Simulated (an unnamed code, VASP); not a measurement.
## KI: VASP beside the unnamed code

One calculation is typed for both programs; each brings its own data sets. How far apart do they land? The cell is taken from a series of runs on this material, whose earlier steps may have relaxed, scaled, displaced or heated it; both programs get it as it stands.

Method: plane waves, with VASP 6.6.1 beside it; LDA, in the unnamed code.

**1. The starting structure**

It takes space group Fm-3m (No. 225, cubic). Conventional cell: a = 6.823 Å, b = 6.823 Å, c = 6.823 Å, α = 90.00°, β = 90.00°, γ = 90.00°. K has 6 I at 3.41 Å nearest. I has 6 K at 3.41 Å nearest. Farther neighbours and most contacts between anions are not listed.

Coordinates:

```cif
data_structure
_symmetry_space_group_name_H-M 'Fm-3m'
_symmetry_Int_Tables_number 225
_cell_length_a 6.8230
_cell_length_b 6.8230
_cell_length_c 6.8230
_cell_angle_alpha 90.000
_cell_angle_beta 90.000
_cell_angle_gamma 90.000
_cell_volume 317.63
loop_
_atom_site_label
_atom_site_type_symbol
_atom_site_symmetry_multiplicity
_atom_site_Wyckoff_symbol
_atom_site_fract_x
_atom_site_fract_y
_atom_site_fract_z
_atom_site_occupancy
K1 K 4 a 0.00000 0.00000 0.00000 1
I1 I 4 b 0.50000 0.00000 0.00000 1
```

**2. The unnamed code: relaxation of cell and atoms, LDA**

The unnamed code runs on its default PAW (the set named soft_2) files.

The relaxed volume is the usual yardstick between codes: in a stiff, nearly cubic crystal its relative difference is about their pressure difference at one cell divided by the bulk modulus.

Input file input.yaml:

```yaml
crystal:
  lattice:
    - [0.0, 3.4114960199, 3.4114960199]
    - [3.4114960199, 0.0, 3.4114960199]
    - [3.4114960199, 3.4114960199, 0.0]
  atoms:
    - { symbol: K, position: [0.0, 0.0, 0.0] }
    - { symbol: I, position: [0.5, 0.5, 0.5] }
kpoints:
  mp_grid: { grid: [6, 6, 6] }
hamiltonian:
  xc: lda
scf:
  occupations: { method: gaussian, width: 0.02 }
output:
  forces: true
  stress: true
  eigenvalues: true
  write_density: true
  write_potential: true
  elf: true
  volumetric_format: npy
relax:
  adjacent_minimum: "off"
  f_tol: 0.005
  max_steps: 80
  cell: { stress_tol: 0.05 }
```

The run is started by

```
dft run input.yaml --threads 4 --pin off --max-ram 16384MiB --backend cpu --events-out ev --progress --plain --runs-dir out
```

Numbers of over 12 decimals in the logs are rounded to 6 here.

The program printed:

```text
Engine: dft, aarch64-unknown-linux-gnu
Pseudopotentials: kind: paw
Pseudopotential: K, paw, valence charge 9, recommended cutoff 420 eV (normal), K.paw
Pseudopotential: I, paw, valence charge 17, recommended cutoff 420 eV (normal), I.paw
Functional definition: SPW92
  exchange = slater_x
  correlation = pw_c
Crystal: 2 atoms, lattice volume = 79.408 Å³
Basis set: ecut = 420 eV, 1471 PW (Γ)
Bands: 17, of which v1, the nominal top of the filled ones, is band 13 counted from 1 (12 counted from 0)
Symmetry: 48 space group operations
Space group: Fm-3m (ITA 225), of the structure as read, at distance tolerance 4.3e-5 Å
k-points: 16 of 216
Non-local potential: K, projectors of the file, l = 0: 3, l = 1: 2, l = 2: 2
Non-local potential: I, projectors of the file, l = 0: 2, l = 1: 2, l = 2: 2, l = 3: 2
PAW form: soft (Blöchl's): semilocal exchange-correlation on the pseudo side does not see the compensation charge
PAW frozen core: K, regenerated for the run's functional, and the local potential with it (the file was generated under x = pbe(κ = 0.804, μ = 0.219515), c = pbe(β = 0.066725))
PAW frozen core: I, regenerated for the run's functional, and the local potential with it (the file was generated under x = pbe(κ = 0.804, μ = 0.219515), c = pbe(β = 0.066725))
PAW one-centre angular grid: K, 110 points (default); XC on 64 Gauss nodes
PAW one-centre angular grid: I, 590 points (default); XC on 64 Gauss nodes
Initial density: superposition of atomic densities (neutral atoms: chi_scale 0, normalization atom), corrected by the library's trained network
Initial wavefunctions: pseudopotential atomic-orbital guess
Functional: x = slater, c = lda
SCF iter   1: F=—  HF=-8855.100034 eV  |F-HF|=—  |Δ(HF+E_count)|=         —  Δρ=4.66e-3  dr2=8.17e-3  ethr=1.77e-3  ⟨swp⟩=7.2  Hψ=1632  notcnv=0
preconditioner: auto → none  [insulator: Δε(μ)=3.851 eV  Ē_g=13.642 eV  σ=0.020 eV  W_gap=1.00  n_scr=14 (ndim 8)  ℏωp=15.6 eV  f_vac=0.104  D(μ)=0.00/eV (n_scr^D=0)  ε∞_Penn≈2.3]
SCF iter   2: F=—  HF=-8855.097334 eV  |F-HF|=—  |Δ(HF+E_count)|=   2.70e-3  Δρ=2.26e-3  dr2=1.55e-3  ethr=3.14e-5  ⟨swp⟩=2.4  Hψ=588  notcnv=0
SCF iter   3: F=—  HF=-8855.097154 eV  |F-HF|=—  |Δ(HF+E_count)|=   1.81e-4  Δρ=3.01e-4  dr2=8.32e-5  ethr=5.98e-6  ⟨swp⟩=2.1  Hψ=481  notcnv=0
SCF iter   4: F=—  HF=-8855.097120 eV  |F-HF|=—  |Δ(HF+E_count)|=   3.38e-5  Δρ=5.83e-5  dr2=5.01e-6  ethr=3.20e-7  ⟨swp⟩=2.0  Hψ=491  notcnv=0
iter 5 did not close the SCF: its close was put off for the readings that it lacked (scf_convergence_deferred on its scf_iter line)
SCF iter   5: F=-8855.097118 eV  HF=-8855.097118 eV  |F-HF|=3.42e-8  |Δ(HF+E_count)|=   1.39e-6  Δρ=1.18e-5  dr2=5.15e-8  ethr=1.93e-8  ⟨swp⟩=2.0  Hψ=335  notcnv=0
SCF iter   6: F=-8855.097118 eV  HF=-8855.097118 eV  |F-HF|=1.67e-10  |Δ(HF+E_count)|=   1.77e-8  Δρ=2.01e-6  dr2=9.25e-10  ethr=1.98e-10  ⟨swp⟩=6.9  Hψ=1913  notcnv=0
SCF 1 converged in 6 iterations: F = -8855.097118 eV  dr2 = 9.25e-10
  greatest PAW one-centre occupation: 1.000 electrons in one spin orbital (limit 2), on the I atom at site 1 (counted from 0), in its partial waves of l = 2
relax step   1: F+E_penalty+E_count = -8855.09711844 eV  Δ(F+E_penalty+E_count) = +0.000e0 eV  max|allowed force component| = 3.287e-29 eV/Å  Δτ_max = 0.0000 Å  P = -0.038 GPa  Ω = 79.408 Å³  (6 SCF iters, dr2 threshold 1.00e-7 eV, accepted)
Initial density: handed on by an earlier stage of this run
Initial wavefunctions: pseudopotential atomic-orbital guess (no wavefunctions were taken with the density)
iter 1 solved again at ethr=6.99e-7 eV; its pass at ethr=3.10e-3 eV (dr2=1.82e-4 eV) is discarded
SCF iter   1: F=—  HF=-8855.097118 eV  |F-HF|=—  |Δ(HF+E_count)|=         —  Δρ=2.33e-6  dr2=1.26e-9  ethr=6.99e-7  ⟨swp⟩=3.0  Hψ=2334  notcnv=0
eigensolver tolerance schedule: the retry pair's looser diagonalisation over-reported the residual by 144654.59 of it (diagonalisation noise at an unbounded share of the residual, at the tolerance the schedule requests for it); recorded, not acted on — ethr = c·dr2/N_el stays at c = 1.0e-1
preconditioner: auto → none  [insulator: Δε(μ)=3.863 eV  Ē_g=13.672 eV  σ=0.020 eV  W_gap=1.00  n_scr=14 (ndim 8)  ℏωp=15.6 eV  f_vac=0.081  D(μ)=0.00/eV (n_scr^D=0)  ε∞_Penn≈2.3]
SCF iter   2: F=—  HF=-8855.097118 eV  |F-HF|=—  |Δ(HF+E_count)|=   2.10e-7  Δρ=9.16e-7  dr2=6.93e-10  ethr=4.83e-12  ⟨swp⟩=3.4  Hψ=712  notcnv=0
SCF iter   3: F=—  HF=-8855.097118 eV  |F-HF|=—  |Δ(HF+E_count)|=  7.28e-11  Δρ=4.36e-7  dr2=6.33e-11  ethr=2.66e-12  ⟨swp⟩=2.0  Hψ=335  notcnv=0
SCF iter   4: F=-8855.097118 eV  HF=-8855.097118 eV  |F-HF|=0.00e0  |Δ(HF+E_count)|=  3.46e-11  Δρ=1.08e-7  dr2=4.60e-12  ethr=1.00e-12  ⟨swp⟩=7.1  Hψ=1414  notcnv=0
SCF 2 converged in 4 iterations: F = -8855.097118 eV  dr2 = 4.60e-12
relax step   2: F+E_penalty+E_count = -8855.09711844 eV  Δ(F+E_penalty+E_count) = -8.185e-11 eV  max|allowed force component| = 3.556e-29 eV/Å  Δτ_max = 0.0000 Å  P = -0.038 GPa  Ω = 79.408 Å³  stress off target by 3.84e-2 GPa  SCF on the basis re-selected at this cell (its energy is not comparable with the rows above)  (4 SCF iters)
basis re-selected at this cell: Δ(F+E_penalty+E_count) = -8.185e-11 eV, ΔP = -0.000 GPa vs the last step (what re-selecting the basis moved, of the pressure what is left beyond the Pulay correction that the steps carried, after the strain that the cell walked since its last selection, with what the two solves' SCF thresholds leave and, on support functions, any second-order correction that the steps lacked; it is no  [...]
SCF converged after 4 iterations
Free energy (F): -8855.097118 eV
Harris-Foulkes:  -8855.097118 eV  (|F-HF|=0.00e0)
Internal energy: -8855.097118 eV  (E = F + TS)
E sigma→0 (E₀):  -8855.097118 eV
Fermi energy:    4.810174 eV
--- Per-component energies (eV) ---
  E_band       = -505.322390
  E_kinetic    = 444.292808
  E_local      = -2713.783895  (includes V_loc(G=0)·N_el)
  E_nonlocal   = -69.614998
  E_hartree    = 1289.109172
  E_xc         = -260.704318
  E_vxc        = -292.777432  (∫ρ·V_xc dr)
  E_paw        = -5403.469363  (= ΣΔE_a)
  E_vpaw       = -451.657242  (= ΣTr[D̂ρ^β])
  E_aug_tail   = 0.000069  (compensation charges beyond the density's cutoff)
  E_ewald      = -2141.965308
  E_core_change = 1.038715  (= ΣΔE_core)
  E_smearing   = -0.000000  (= −TS)
  E_closure    = 0.000000  (closes the sum)
  Σ components = -8855.097118   (vs F -8855.097118, Δ=0.00e0)
--- Forces (eV/Å), atoms counted from 1 ---
  atom   1  K     -0.00000000     0.00000000     0.00000000
  atom   2  I      0.00000000    -0.00000000    -0.00000000
  max |Σ_I F_I| component: 6.77e-29 eV/Å
--- Stress (GPa, compression-positive) ---
       -0.038389      -0.000000      -0.000000
        0.000000      -0.038389       0.000000
        0.000000      -0.000000      -0.038389
  P = ⅓ Tr σ = -0.0384 GPa (-0.384 kbar)
--- Band table (eV; the first three rows and the last of 16) ---
  k-point 0: bands = [... 9 lower, -7.9116, 2.8787, 2.8787, 2.8787, 6.7415, 9.1180, 9.1180, 9.1180]
  k-point 1: bands = [... 9 lower, -7.7683, 2.3414, 2.7541, 2.7541, 7.4447, 9.0654, 9.4424, 9.4424]
  k-point 2: bands = [... 9 lower, -7.5280, 1.5541, 2.5282, 2.5282, 8.1001, 9.9320, 10.2473, 10.2473]
  k-point 15: bands = [... 9 lower, -7.6210, 1.8190, 2.1883, 2.1888, 8.2396, 9.3052, 10.2348, 11.3240]
--- Relaxed structure (1 steps of the walk, 1 accepted, 1 SCFs on fresh bases) ---
  F+E_penalty+E_count = -8855.09711844 eV   max|allowed force component| = 3.556e-29 eV/Å   (the final SCF, on the basis selected at the relaxed cell)
  cell:  # Å, volume = 79.4081 Å³
    - [0.0, 3.4114960199, 3.4114960199]
    - [3.4114960199, 0.0, 3.4114960199]
    - [3.4114960199, 3.4114960199, 0.0]
  atoms:
    - { symbol: K, position: [0.0, 0.0, 0.0] }
    - { symbol: I, position: [0.5, 0.5, 0.5] }
```

Wall time 1.3 s (4 threads of Arm Neoverse V1, shared host); peak memory 0.34 GiB.

**3. VASP: relaxation of cell and atoms, LDA**

The same cell, functional (in two slightly different forms), mesh and smearing now go to VASP, with its own data sets.

Lines of VASP's logs that name or quote its potential files are left out.

Input file INCAR:

```
SYSTEM = KI
PREC = Accurate
ENCUT = 500
EDIFF = 1E-07
NELM = 120
ISMEAR = 0
SIGMA = 0.02
LREAL = .FALSE.
ALGO = Normal
GGA = PW92
NBANDS = 14
LORBIT = 11
LWAVE = .FALSE.
LCHARG = .FALSE.
ISIF = 3
IBRION = 2
NSW = 80
EDIFFG = -0.005
LASPH = .TRUE.
GGA_COMPAT = .FALSE.
NELMIN = 4
EFERMI = MIDGAP
```

Input file POSCAR:

```
KI
1.0
    0.0000000000      3.4114960000      3.4114960000
    3.4114960000      0.0000000000      3.4114960000
    3.4114960000      3.4114960000      0.0000000000
K I
1 1
Direct
    0.0000000000      0.0000000000      0.0000000000
    0.5000000000      0.5000000000      0.5000000000
```

Input file KPOINTS:

```
Automatic mesh
0
Gamma
6 6 6
0 0 0
```

Potentials, in the order of the species: K_sv and I (LDA family, release 64).

The run is started by

```
mpirun -np 1 vasp_std
```

The program printed:

```text
[banner, memory and clock lines left out]
running    1 mpi-ranks, on    1 nodes
 distrk:  each k-point on    1 cores,    1 groups
 distr:  one band on    1 cores,    1 groups

 POSCAR found type information on POSCAR K I
 POSCAR found :  2 types and       2 ions
|                                                                             |
|               ----> ADVICE to this user running VASP <----                  |
|                                                                             |
|     You enforced a specific xc type in the INCAR file but a different       |
|     [... a line on the potential file left out ...]
|     I HOPE YOU KNOW WHAT YOU ARE DOING!                                     |
|                                                                             |

 LDA part: xc-table for (Slater(with rela. corr.)+PW92), standard interpolation
 POSCAR, INCAR and KPOINTS ok, starting setup
 FFT: planning ... GRIDC
 FFT: planning ... GRID_SOFT
 FFT: planning ... GRID
 WAVECAR not read
 entering main loop
       N       E                     dE             d eps       ncg     rms          rms(c)
DAV:   1     0.914078125571E+02    0.91408E+02   -0.65319E+03   448   0.967E+02
DAV:   2    -0.676021535375E+00   -0.92084E+02   -0.85188E+02   568   0.235E+02
DAV:   3    -0.598540765066E+01   -0.53094E+01   -0.52841E+01   614   0.484E+01
DAV:   4    -0.624629007368E+01   -0.26088E+00   -0.26079E+00   740   0.100E+01
DAV:   5    -0.624834507872E+01   -0.20550E-02   -0.20550E-02   612   0.951E-01    0.406E+00
DAV:   6    -0.617316417372E+01    0.75181E-01   -0.81632E-02   538   0.192E+00    0.281E+00
DAV:   7    -0.616004019064E+01    0.13124E-01   -0.88278E-02   556   0.174E+00    0.796E-01
DAV:   8    -0.615991547540E+01    0.12472E-03   -0.13466E-02   514   0.881E-01    0.179E-01
DAV:   9    -0.615990644502E+01    0.90304E-05   -0.42351E-04   588   0.130E-01    0.950E-02
DAV:  10    -0.615994509649E+01   -0.38651E-04   -0.18963E-04   604   0.642E-02    0.693E-02
DAV:  11    -0.615993653844E+01    0.85580E-05   -0.54095E-05   490   0.456E-02    0.833E-03
DAV:  12    -0.615993672298E+01   -0.18454E-06   -0.20928E-06   532   0.110E-02    0.406E-03
DAV:  13    -0.615993683812E+01   -0.11514E-06   -0.14154E-07   480   0.311E-03    0.586E-03
DAV:  14    -0.615993683950E+01   -0.13770E-08   -0.91240E-08   332   0.180E-03
   1 F= -.61599368E+01 E0= -.61599368E+01  d E =-.615994E+01
 curvature:   0.00 expect dE= 0.000E+00 dE for cont linesearch  0.000E+00
 trial: gam= 0.00000 g(F)=  0.588E-62 g(S)=  0.173E-04 ort = 0.000E+00 (trialstep = 0.100E+01)
 search vector abs. value=  0.173E-04
 bond charge predicted
       N       E                     dE             d eps       ncg     rms          rms(c)
DAV:   1    -0.616006701250E+01   -0.13017E-03   -0.25679E-03   538   0.474E-01    0.697E-02
DAV:   2    -0.615997447298E+01    0.92540E-04   -0.21849E-04   572   0.128E-01    0.288E-02
DAV:   3    -0.615994794990E+01    0.26523E-04   -0.78433E-05   776   0.670E-02    0.243E-02
DAV:   4    -0.615994857139E+01   -0.62149E-06   -0.19413E-06   690   0.111E-02    0.922E-03
DAV:   5    -0.615994852386E+01    0.47529E-07   -0.29179E-06   804   0.881E-03    0.191E-03
DAV:   6    -0.615994852130E+01    0.25607E-08   -0.20801E-08   326   0.135E-03
   2 F= -.61599485E+01 E0= -.61599485E+01  d E =-.116818E-04
 trial-energy change:   -0.000012  1 .order   -0.000012   -0.000017   -0.000006
 step:   1.5137(harm=  1.5137)  dis= 0.00000  next Energy=    -6.159950 (dE=-0.131E-04)
 reached required accuracy - stopping structural energy minimisation
```

From OUTCAR (step 3):

```text
ion  position               nearest neighbor table
   1  0.000  0.000  0.000-   2 3.41   2 3.41   2 3.41   2 3.41   2 3.41   2 3.41
   2  0.500  0.500  0.500-   1 3.41   1 3.41   1 3.41   1 3.41   1 3.41   1 3.41

  LATTYP: Found a face centered cubic cell.
 ALAT       =     6.8229920000

 Subroutine GETGRP returns: Found 48 space group operations
 (whereof 48 operations were pure point group operations)

The static configuration has the point symmetry O_h .

 Found     16 irreducible k-points:

   k-points           NKPTS =     16   k-points in BZ     NKDIM =     16   number of bands    NBANDS=     14

   dimension x,y,z NGX =    36 NGY =   36 NGZ =   36
   dimension x,y,z NGXF=    72 NGYF=   72 NGZF=   72

   ENCUT  =  500.0 eV  36.75 Ry    6.06 a.u.   8.80  8.80  8.80*2*pi/ulx,y,z

   NELECT =      16.0000    total number of electrons

 k-points in reciprocal lattice and weights: Automatic mesh
   0.00000000  0.00000000  0.00000000       0.005
   0.16666667  0.00000000  0.00000000       0.037
   0.33333333  0.00000000  0.00000000       0.037
   0.50000000  0.00000000  0.00000000       0.019
   0.16666667  0.16666667  0.00000000       0.028
   0.33333333  0.16666667  0.00000000       0.111
   0.50000000  0.16666667  0.00000000       0.111
  -0.33333333  0.16666667  0.00000000       0.111
  -0.16666667  0.16666667  0.00000000       0.056
[...]
-0.33333333  0.33333333  0.16666667       0.111
  -0.33333333  0.50000000  0.16666667       0.056

 average (electrostatic) potential at core
       1 -34.9883       2 -94.4577

 E-fermi :   1.9013

 k-point     1 :       0.0000    0.0000    0.0000
  band No.  band energies     occupation
    ...
      4     -11.7673      2.00000
      5     -10.7804      2.00000
      6      -0.0339      2.00000
      7      -0.0339      2.00000
      8      -0.0339      2.00000
      9       3.8365      0.00000
     10       6.1853      0.00000
     11       6.1853      0.00000
     12       6.1853      0.00000
     13       7.0184      0.00000
    ...

 k-point     2 :       0.1667    0.0000    0.0000
  band No.  band energies     occupation
    ...
      4     -11.7682      2.00000
      5     -10.6399      2.00000
      6      -0.5712      2.00000
      7      -0.1584      2.00000
      8      -0.1584      2.00000
      9       4.5375      0.00000
     10       6.1369      0.00000
     11       6.5096      0.00000
     12       6.5096      0.00000
     13       7.4012      0.00000
    ...

 k-point     3 :       0.3333    0.0000    0.0000
  band No.  band energies     occupation
    ...
      4     -11.7698      2.00000
      5     -10.4013      2.00000
      6      -1.3592      2.00000
      7      -0.3841      2.00000
      8      -0.3841      2.00000
      9       5.1846      0.00000
     10       7.0127      0.00000
     11       7.3145      0.00000
     12       7.3145      0.00000
     13       8.3640      0.00000
    ...

  Total        0.0052456      0.0052456      0.0052456     -0.0000000     -0.0000000      0.0000000
  in kB        0.1057189      0.1057189      0.1057189     -0.0000000     -0.0000000      0.0000000
  external PRESSURE =       0.1057189 kB  Pullay stress =       0.0000000 kB

  energy-cutoff  :      500.00
  volume of cell :       79.50
      direct lattice vectors                 reciprocal lattice vectors
    -0.000000000  3.412767930  3.412767930    -0.146508643  0.146508643  0.146508643
     3.412767930  0.000000000  3.412767930     0.146508643 -0.146508643  0.146508643
     3.412767930  3.412767930  0.000000000     0.146508643  0.146508643 -0.146508643

 POSITION                                       TOTAL-FORCE (eV/Angst)
 -----------------------------------------------------------------------------------
      3.41277      3.41277      6.82554        -0.000000      0.000000      0.000000
      3.41277      3.41277      3.41277         0.000000     -0.000000     -0.000000
 -----------------------------------------------------------------------------------
    total drift:                                0.000000      0.000000      0.000000

  FREE ENERGIE OF THE ION-ELECTRON SYSTEM (eV)
  ---------------------------------------------------
  free  energy   TOTEN  =        -6.1599485213 eV

  energy  without entropy=       -6.1599485213  energy(sigma->0) =       -6.15994852

 reached required accuracy - stopping structural energy minimisation

 total charge
# of ion       s       p       d       tot
------------------------------------------
    1        1.959   5.562   0.032   7.553
    2        1.499   2.856   0.002   4.356
--------------------------------------------------
tot          3.457   8.418   0.034  11.909

[... 3 further parts left out ...]
```

**4. Comparison**

Known differences besides the potentials themselves: the data sets hold 26 valence electrons in the unnamed code (on its default PAW (the set named soft_2) files) and 16 in VASP; the cutoff is 420 eV in the unnamed code and 500 eV in VASP; VASP's log shows a relativistic correction to its local exchange, the unnamed code's none; the unnamed code adds a Pulay correction to the stress that steers its cell, VASP none. Total energies have different zeros and are not compared.

Both answers:

| quantity | unnamed code | VASP | difference |
| --- | --- | --- | --- |
| volume (Å³) | 79.41 | 79.50 | -0.11 % |
| edge a after relaxation, in the typed setting (Å) | 4.825 | 4.826 | -0.04 % |

**5. Summary of results**

```yaml
difference_in_volume_relaxation_of_cell_and_atoms_lda: -0.11 %
```

In words: The difference in volume is -0.11 % (relaxation of cell and atoms, LDA), within the 1.2 % picked in this series as the mark of a large difference, as far as the stopping tolerances let one tell. The data sets hold unlike numbers of valence electrons (26 in the unnamed code and 16 in VASP), so part of the differences may come from the potentials. 1 further pair of this series is not shown here. How closely two codes agree says nothing of how well the functional describes the real material.

[Lines on the potential files, build, host, timing and source positions are cut from VASP's logs without a mark.]

[Logs are printed without paths, hosts, clocks, repeated set-up lines and the standing remarks that a program may print on its own settings, such as how far it seeks lower states.]

[Hosts, paths, dates, database ids (printed as entryN), source tags and the programs' standing remarks are cut or masked in the printed files.]

[VASP runs that did not converge can be left out without a line of their own.]
